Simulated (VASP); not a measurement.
# Sr3Mg (Pm-3m) in VASP: a series of runs, part 2 of 2

VASP 6.6.1. Earlier steps stand in the parts before.

**3. Single point, PBEsol**

This run uses another cell than the first one, of 46.90 Å³/atom.

INCAR reads:

```
ALGO     = Normal         # electronic algorithm
EDIFF    = 1E-6           # SCF threshold, eV
ENCUT    = 520            # plane-wave cutoff, eV
GGA      = PS             # functional
ISIF     = 2              # what is computed and relaxed
ISMEAR   = -1             # smearing method
LASPH    = True           # aspherical terms in the spheres
LCHARG   = True           # write CHGCAR
LELF     = True           # ELF
LREAL    = False          # projectors in reciprocal space
LVHAR    = True         
LWAVE    = False          # write WAVECAR
NBANDS   = 24             # bands
NELM     = 80             # most SCF steps
PREC     = Accurate       # precision mode
SIGMA    = 0.1            # smearing width, eV
```

KPOINTS reads:

```
k-points
0
Gamma
  4 4 4
```

POSCAR reads:

```
Sr3Mg
1.0
    5.7245735267      0.0000000000      0.0000000000
    0.0000000000      5.7245735267      0.0000000000
    0.0000000000      0.0000000000      5.7245735267
Sr Mg
3 1
Direct
    0.5000000000      0.5000000000      0.0000000000
    0.5000000000      0.0000000000      0.5000000000
    0.0000000000      0.5000000000      0.5000000000
    0.0000000000      0.0000000000      0.0000000000
```

Potentials or basis: VASP PAW PBE potentials, release 64 (Sr_sv, Mg).

The run is started by

```bash
$ cat potpaw_PBE.64/Sr_sv/POTCAR potpaw_PBE.64/Mg/POTCAR > POTCAR
$ mpirun -np 1 vasp_std > vasp.out
```

OUTCAR:

```text
EDIFF = 1E-6
   ENCUT = 520
   GGA = PS
   ISIF = 2
   ISMEAR = -1
   LASPH = True
   LREAL = False
   NELM = 80
   PREC = Accurate

 ion  position               nearest neighbor table
   1  0.500  0.500  0.000-   2 4.05   3 4.05   4 4.05   2 4.05   3 4.05   2 4.05   4 4.05   2 4.05
                             3 4.05   4 4.05   3 4.05   4 4.05
   2  0.500  0.000  0.500-   1 4.05   3 4.05   4 4.05   1 4.05   4 4.05   1 4.05   3 4.05   1 4.05
                             3 4.05   4 4.05   4 4.05   3 4.05
   3  0.000  0.500  0.500-   1 4.05   2 4.05   4 4.05   1 4.05   4 4.05   2 4.05   4 4.05   4 4.05
                             1 4.05   2 4.05   1 4.05   2 4.05
   4  0.000  0.000  0.000-   1 4.05   2 4.05   3 4.05   2 4.05   3 4.05   1 4.05   3 4.05   3 4.05
                             1 4.05   2 4.05   2 4.05   1 4.05

  LATTYP: Found a simple cubic cell.
 ALAT       =     5.7245735267

  Lattice vectors:

 A1 = (   5.7245735267,   0.0000000000,   0.0000000000)
 A2 = (   0.0000000000,   5.7245735267,   0.0000000000)
 A3 = (   0.0000000000,   0.0000000000,   5.7245735267)

Analysis of symmetry for initial positions (statically):
=====================================================================
 Subroutine PRICEL returns:
 Original cell was already a primitive cell.

 Routine SETGRP: Setting up the symmetry group for a
 simple cubic supercell.

 Subroutine GETGRP returns: Found 48 space group operations
 (whereof 48 operations were pure point group operations)
 out of a pool of 48 trial point group operations.

The static configuration has the point symmetry O_h .

Analysis of symmetry for dynamics (positions and initial velocities):
=====================================================================
 Subroutine PRICEL returns:
 Original cell was already a primitive cell.

 Routine SETGRP: Setting up the symmetry group for a
 simple cubic supercell.

 Subroutine GETGRP returns: Found 48 space group operations
 (whereof 48 operations were pure point group operations)
 out of a pool of 48 trial point group operations.

The dynamic configuration has the point symmetry O_h .

 Subroutine INISYM returns: Found 48 space group operations
 (whereof 48 operations are pure point group operations),
 and found     1 'primitive' translations

----------------------------------------------------------------------------------------

                                     Primitive cell

  volume of cell :     187.5985

  direct lattice vectors                    reciprocal lattice vectors
     5.724573527  0.000000000  0.000000000     0.174685502  0.000000000  0.000000000
     0.000000000  5.724573527  0.000000000     0.000000000  0.174685502  0.000000000
     0.000000000  0.000000000  5.724573527     0.000000000  0.000000000  0.174685502

  length of vectors
     5.724573527  5.724573527  5.724573527     0.174685502  0.174685502  0.174685502

  position of ions in fractional coordinates (direct lattice)
     0.500000000  0.500000000  0.000000000
     0.500000000  0.000000000  0.500000000
     0.000000000  0.500000000  0.500000000
     0.000000000  0.000000000  0.000000000

  ion indices of the primitive-cell ions
   primitive index   ion index
                 1           1
                 2           2
                 3           3
                 4           4

[... 25 lines left out ...]

 Following reciprocal coordinates:
            Coordinates               Weight
  0.000000  0.000000  0.000000      1.000000
  0.250000  0.000000  0.000000      6.000000
  0.500000  0.000000  0.000000      3.000000
  0.250000  0.250000  0.000000     12.000000
  0.500000  0.250000  0.000000     12.000000
  0.500000  0.500000  0.000000      3.000000
  0.250000  0.250000  0.250000      8.000000
  0.500000  0.250000  0.250000     12.000000
  0.500000  0.500000  0.250000      6.000000
  0.500000  0.500000  0.500000      1.000000
   k-points           NKPTS =     10   k-points in BZ     NKDIM =     10   number of bands    NBANDS=     24
   number of dos      NEDOS =    301   number of ions     NIONS =      4
   total plane-waves  NPLWV = 110592
   dimension x,y,z NGX =    48 NGY =   48 NGZ =   48
   dimension x,y,z NGXF=    96 NGYF=   96 NGZF=   96
   ions per type =               3   1
   NGX,Y,Z   is equivalent  to a cutoff of  13.94, 13.94, 13.94 a.u.
   NGXF,Y,Z  is equivalent  to a cutoff of  27.88, 27.88, 27.88 a.u.
 SYSTEM =  unknown system
   PREC   = accura    normal or accurate (medium, high low for compatibility)
   ISTART =      0    job   : 0-new  1-cont  2-samecut
   ICHARG =      2    charge: 1-file 2-atom 10-const
   ISPIN  =      1    spin polarized calculation?
   LNONCOLLINEAR =      F non collinear calculations
   LSORBIT =      F    spin-orbit coupling
   LASPH  =      T    aspherical Exc in radial PAW
   ENCUT  =  520.0 eV  38.22 Ry    6.18 a.u.  10.64 10.64 10.64*2*pi/ulx,y,z
   NELM   =     80;   NELMIN=  2; NELMDL= -5     # of ELM steps
   EDIFF  = 0.1E-05   stopping-criterion for ELM
   LREAL  =      F    real-space projection
   EDIFFG = 0.1E-04   stopping-criterion for IOM
   NSW    =      0    number of steps for IOM
   IBRION =     -1    ionic relax: 0-MD 1-quasi-New 2-CG
   NFREE  =      0    steps in history (QN), initial steepest desc. (CG)
   ISIF   =      2    stress and relaxation
   ISYM   =      2    0-nonsym 1-usesym 2-fastsym
   POTIM  = 0.5000    time-step for ionic-motion
   TEBEG  =    0.0;   TEEND  =   0.0 temperature during run
   PSTRESS=    0.0 pullay stress
   NELECT =      32.0000    total number of electrons
   NUPDOWN=      -1.0000    fix difference up-down
   EMIN   =  10.00;   EMAX   =-10.00  energy-range for DOS
   EFERMI =   0.00;   METHOD = LEGACY
   ISMEAR =    -1;   SIGMA  =   0.10  broadening in eV -4-tet -1-fermi 0-gaus
   EFERMI_NEDOS =   21; number of points for ismear=-14 and -15
   IALGO  =     38    algorithm
   IMIX   =      4    mixing-type and parameters
     AMIX     =   0.40;   BMIX     =  1.00
     AMIX_MAG =   1.60;   BMIX_MAG =  1.00
  volume/ion in A,a.u.               =      46.90       316.49
  Fermi-wavevector in a.u.,A,eV,Ry     =   0.907922  1.715723 11.215577  0.824322
  Thomas-Fermi vector in A             =   2.031787
   LORBIT       =      0    0 simple, 1 ext, 2 COOP (PROOUT), +10 PAW based schemes
   GGA     = PS    functional components
   LHFCALC =     F    Hartree Fock is set to
   AEXX    =    0.0000 exact exchange contribution
   IVDW    =     0    specifies the selected vdW correction
   LEPSILON=     F    determine dielectric tensor
   LRPA    =     F    only Hartree local field effects (RPA)
 non-spin polarized calculation
  energy-cutoff  :      520.00
  volume of cell :      187.60
 maximum number of plane-waves:      5078
 NGX is ok and might be reduce to    48
   NGX = 21   NGY = 21   NGZ = 21

 number of electron      32.0000000 magnetization

 Free energy of the ion-electron system (eV)
  ---------------------------------------------------
  ext. energy  EPLUGINS =         0.00000000
  ---------------------------------------------------
  free energy    TOTEN  =        -7.16094980 eV

  energy without entropy =       -6.98334803  energy(sigma->0) =       -7.07214891

 E-fermi :   1.5188     XC(G=0):  -7.6024

 val. band max:        1.5015012090   @ k =   0.5000   0.2500   0.2500
 cond. band min:       1.5422692055   @ k =   0.5000   0.5000   0.2500
 fundamental gap:      0.0407679964
 Fermi energy:         1.5188168971

 k-point     1 :       0.0000    0.0000    0.0000
  band No.  band energies     occupation
      1     -34.8879      2.00000
      2     -34.8591      2.00000
      3     -34.8591      2.00000
      4     -16.9977      2.00000
      5     -16.9977      2.00000
      6     -16.9977      2.00000
[... 259 lines left out ...]
     23       3.9027      0.00000
     24       4.4925      0.00000

------------------------ aborting loop because EDIFF is reached ----------------------------------------

  FORCE on cell =-STRESS in cart. coord.  units (eV):
  Direction    XX          YY          ZZ          XY          YZ          ZX
  --------------------------------------------------------------------------------------
  -------------------------------------------------------------------------------------
  Total       -1.2942773     -1.2942773     -1.2942773      0.0000000      0.0000000     -0.0000000
  in kB      -11.0537209    -11.0537209    -11.0537209      0.0000000      0.0000000     -0.0000000
  external PRESSURE =     -11.0537209 kB  Pullay stress =       0.0000000 kB

 VOLUME and BASIS-vectors are now :
 -----------------------------------------------------------------------------
  energy-cutoff  :      520.00
  volume of cell :      187.60
      direct lattice vectors                 reciprocal lattice vectors
     5.724573527  0.000000000  0.000000000     0.174685502  0.000000000  0.000000000
     0.000000000  5.724573527  0.000000000     0.000000000  0.174685502  0.000000000
     0.000000000  0.000000000  5.724573527     0.000000000  0.000000000  0.174685502

 POSITION                                       TOTAL-FORCE (eV/Angst)
 -----------------------------------------------------------------------------------
      2.86229      2.86229      0.00000         0.000000      0.000000      0.000000
      2.86229      0.00000      2.86229         0.000000      0.000000      0.000000
      0.00000      2.86229      2.86229         0.000000      0.000000      0.000000
      0.00000      0.00000      0.00000         0.000000      0.000000      0.000000
 -----------------------------------------------------------------------------------
    total drift:                                0.000000     -0.000000     -0.000000

  FREE ENERGIE OF THE ION-ELECTRON SYSTEM (eV)
  ---------------------------------------------------
  free  energy   TOTEN  =        -7.1609497969 eV

  energy  without entropy=       -6.9833480264  energy(sigma->0) =       -7.07214891
```

Wall time 1.9 min (1 thread of AMD EPYC 7R13, shared host); peak memory 0.29 GiB.

What came out:

| Property | Result |
| --- | --- |
| Free energy | -7.1609 eV |
| Pressure | -1.1 GPa |
| Band gap on the k mesh | zero (bands 16 and 17 overlap by 0.51 eV) |

Caveat: the PAW data sets were made with another functional, which shifts forces and pressure a little.

**4. Single point, PBEsol**

This run uses another cell than the first one, of 47.80 Å³/atom.

INCAR reads:

```
SYSTEM = Sr3Mg
  ALGO = Normal
  EDIFF = 1E-7
  ENCUT = 520
  GGA = PS
  ISIF = 2
  ISMEAR = -1
  LASPH = .TRUE.
  LCHARG = .FALSE.
  LREAL = .FALSE.
  LWAVE = .FALSE.
  NBANDS = 24
  NELM = 60
  PREC = Accurate
  SIGMA = 0.1
```

KPOINTS reads:

```
k-points
0
G
  4 4 4
  0 0 0
```

POSCAR reads:

```
Sr3Mg
1.0
    5.7610367615      0.0000000000      0.0000000000
    0.0000000000      5.7610367615      0.0000000000
    0.0000000000      0.0000000000      5.7610367615
Sr Mg
3 1
Direct
    0.5000000000      0.5000000000      0.0000000000
    0.5000000000      0.0000000000      0.5000000000
    0.0000000000      0.5000000000      0.5000000000
    0.0000000000      0.0000000000      0.0000000000
```

Potentials or basis: VASP PAW PBE potentials, release 64 (Sr_sv, Mg).

The run is started by

```bash
$ cat potpaw_PBE.64/Sr_sv/POTCAR potpaw_PBE.64/Mg/POTCAR > POTCAR
$ mpirun -np 1 vasp_std > vasp.out
```

OUTCAR:

```text
SYSTEM = Sr3Mg
   EDIFF = 1E-7
   ENCUT = 520
   GGA = PS
   ISIF = 2
   ISMEAR = -1
   LASPH = .TRUE.
   LREAL = .FALSE.
   NELM = 60
   PREC = Accurate

 ion  position               nearest neighbor table
   1  0.500  0.500  0.000-   2 4.07   3 4.07   4 4.07   2 4.07   3 4.07   2 4.07   4 4.07   2 4.07
                             3 4.07   4 4.07   3 4.07   4 4.07
   2  0.500  0.000  0.500-   1 4.07   3 4.07   4 4.07   1 4.07   4 4.07   1 4.07   3 4.07   1 4.07
                             3 4.07   4 4.07   4 4.07   3 4.07
[... 457 lines left out ...]
  Direction    XX          YY          ZZ          XY          YZ          ZX
  --------------------------------------------------------------------------------------
  -------------------------------------------------------------------------------------
  Total       -1.5665827     -1.5665827     -1.5665827      0.0000000      0.0000000      0.0000000
  in kB      -13.1268937    -13.1268937    -13.1268937      0.0000000      0.0000000      0.0000000
  external PRESSURE =     -13.1268937 kB  Pullay stress =       0.0000000 kB

 VOLUME and BASIS-vectors are now :
 -----------------------------------------------------------------------------
  energy-cutoff  :      520.00
  volume of cell :      191.21
      direct lattice vectors                 reciprocal lattice vectors
     5.761036761  0.000000000  0.000000000     0.173579868  0.000000000  0.000000000
     0.000000000  5.761036761  0.000000000     0.000000000  0.173579868  0.000000000
     0.000000000  0.000000000  5.761036761     0.000000000  0.000000000  0.173579868

 POSITION                                       TOTAL-FORCE (eV/Angst)
 -----------------------------------------------------------------------------------
      2.88052      2.88052      0.00000         0.000000      0.000000      0.000000
      2.88052      0.00000      2.88052         0.000000      0.000000      0.000000
      0.00000      2.88052      2.88052         0.000000      0.000000      0.000000
      0.00000      0.00000      0.00000         0.000000      0.000000      0.000000
 -----------------------------------------------------------------------------------
    total drift:                                0.000000     -0.000000     -0.000000

  FREE ENERGIE OF THE ION-ELECTRON SYSTEM (eV)
  ---------------------------------------------------
  free  energy   TOTEN  =        -7.1337853074 eV

  energy  without entropy=       -6.9560009480  energy(sigma->0) =       -7.04489313
```

OSZICAR:

```text
N       E                     dE             d eps       ncg     rms          rms(c)
DAV:   1     0.193326385182E+03    0.19333E+03   -0.14112E+04   480   0.111E+03
DAV:   2     0.103162520573E+02   -0.18301E+03   -0.17683E+03   552   0.258E+02
DAV:   3    -0.604802672303E+01   -0.16364E+02   -0.15948E+02   856   0.553E+01
DAV:   4    -0.717376746345E+01   -0.11257E+01   -0.11175E+01   712   0.132E+01
DAV:   5    -0.720616319616E+01   -0.32396E-01   -0.32391E-01   736   0.229E+00    0.231E+01
DAV:   6    -0.714410559412E+01    0.62058E-01   -0.11770E-01   640   0.173E+00    0.126E+01
DAV:   7    -0.713590008357E+01    0.82055E-02   -0.84877E-02   608   0.189E+00    0.826E-01
DAV:   8    -0.713359589111E+01    0.23042E-02   -0.16989E-02   768   0.479E-01    0.133E-01
DAV:   9    -0.713374342975E+01   -0.14754E-03   -0.15978E-03   736   0.102E-01    0.869E-02
DAV:  10    -0.713377777595E+01   -0.34346E-04   -0.49363E-05   656   0.332E-02    0.326E-02
DAV:  11    -0.713378547163E+01   -0.76957E-05   -0.99565E-06   648   0.216E-02    0.372E-03
DAV:  12    -0.713378577876E+01   -0.30713E-06   -0.13950E-06   736   0.543E-03    0.361E-03
DAV:  13    -0.713378557989E+01    0.19887E-06   -0.61880E-08   488   0.103E-03    0.125E-03
DAV:  14    -0.713378529861E+01    0.28128E-06   -0.23430E-08   448   0.947E-04    0.104E-04
DAV:  15    -0.713378530735E+01   -0.87466E-08   -0.41331E-09   448   0.302E-04
   1 F= -.71337853E+01 E0= -.70448931E+01  d E =-.177784E+00
```

It took 2.2 min on 1 thread of AMD EPYC 7R13, shared host; peak memory 0.3 GiB.

Results:

```
Free energy            : -7.1338 eV
Pressure               : -1.3 GPa
Band gap on the k mesh : zero (bands 16 and 17 overlap by 0.53 eV)
```

Levels at points of the mesh, in eV from the Fermi level:
| k point | band 13 | band 14 | band 15 | band 16 | band 17 | band 18 | band 19 | band 20 |
| --- | --- | --- | --- | --- | --- | --- | --- | --- |
| (0.00, 0.00, 0.00) | -4.08 | -1.20 | -0.03 | -0.03 | 0.75 | 0.75 | 0.75 | 0.84 |
| (0.50, 0.00, 0.00) | -3.01 | -2.53 | -0.15 | 0.29 | 0.29 | 0.93 | 1.15 | 1.34 |
| (0.50, 0.50, 0.00) | -2.36 | -1.51 | -1.51 | -1.03 | 0.31 | 0.99 | 1.27 | 1.27 |
| (0.50, 0.50, 0.50) | -2.33 | -0.76 | -0.76 | -0.76 | -0.19 | -0.19 | -0.19 | 0.35 |

Caveat: the PAW data sets were made with another functional, which shifts forces and pressure a little.

**5. Overview**

```tsv
cell	gap on the mesh (eV)	pressure (GPa)
a = 5.688 Å, 4 atoms	none	-0.9
a = 5.725 Å, 4 atoms	none	-1.1
a = 5.761 Å, 4 atoms	none	-1.3
```

Alike in all rows: task single point; level PBEsol; potentials or basis VASP PAW PBE potentials, release 64 (Sr_sv, Mg); no spin polarisation; k mesh 4 × 4 × 4; cutoff (eV) 520; smearing fermi-dirac 0.1 eV.

Caveats: the PAW data sets were made with another functional, which shifts forces and pressure a little.

Total energies depend on the potentials used, so only differences within one code and one set of settings carry meaning.

The gap in the log of VASP goes by the Fermi energy; the results here count the filled bands.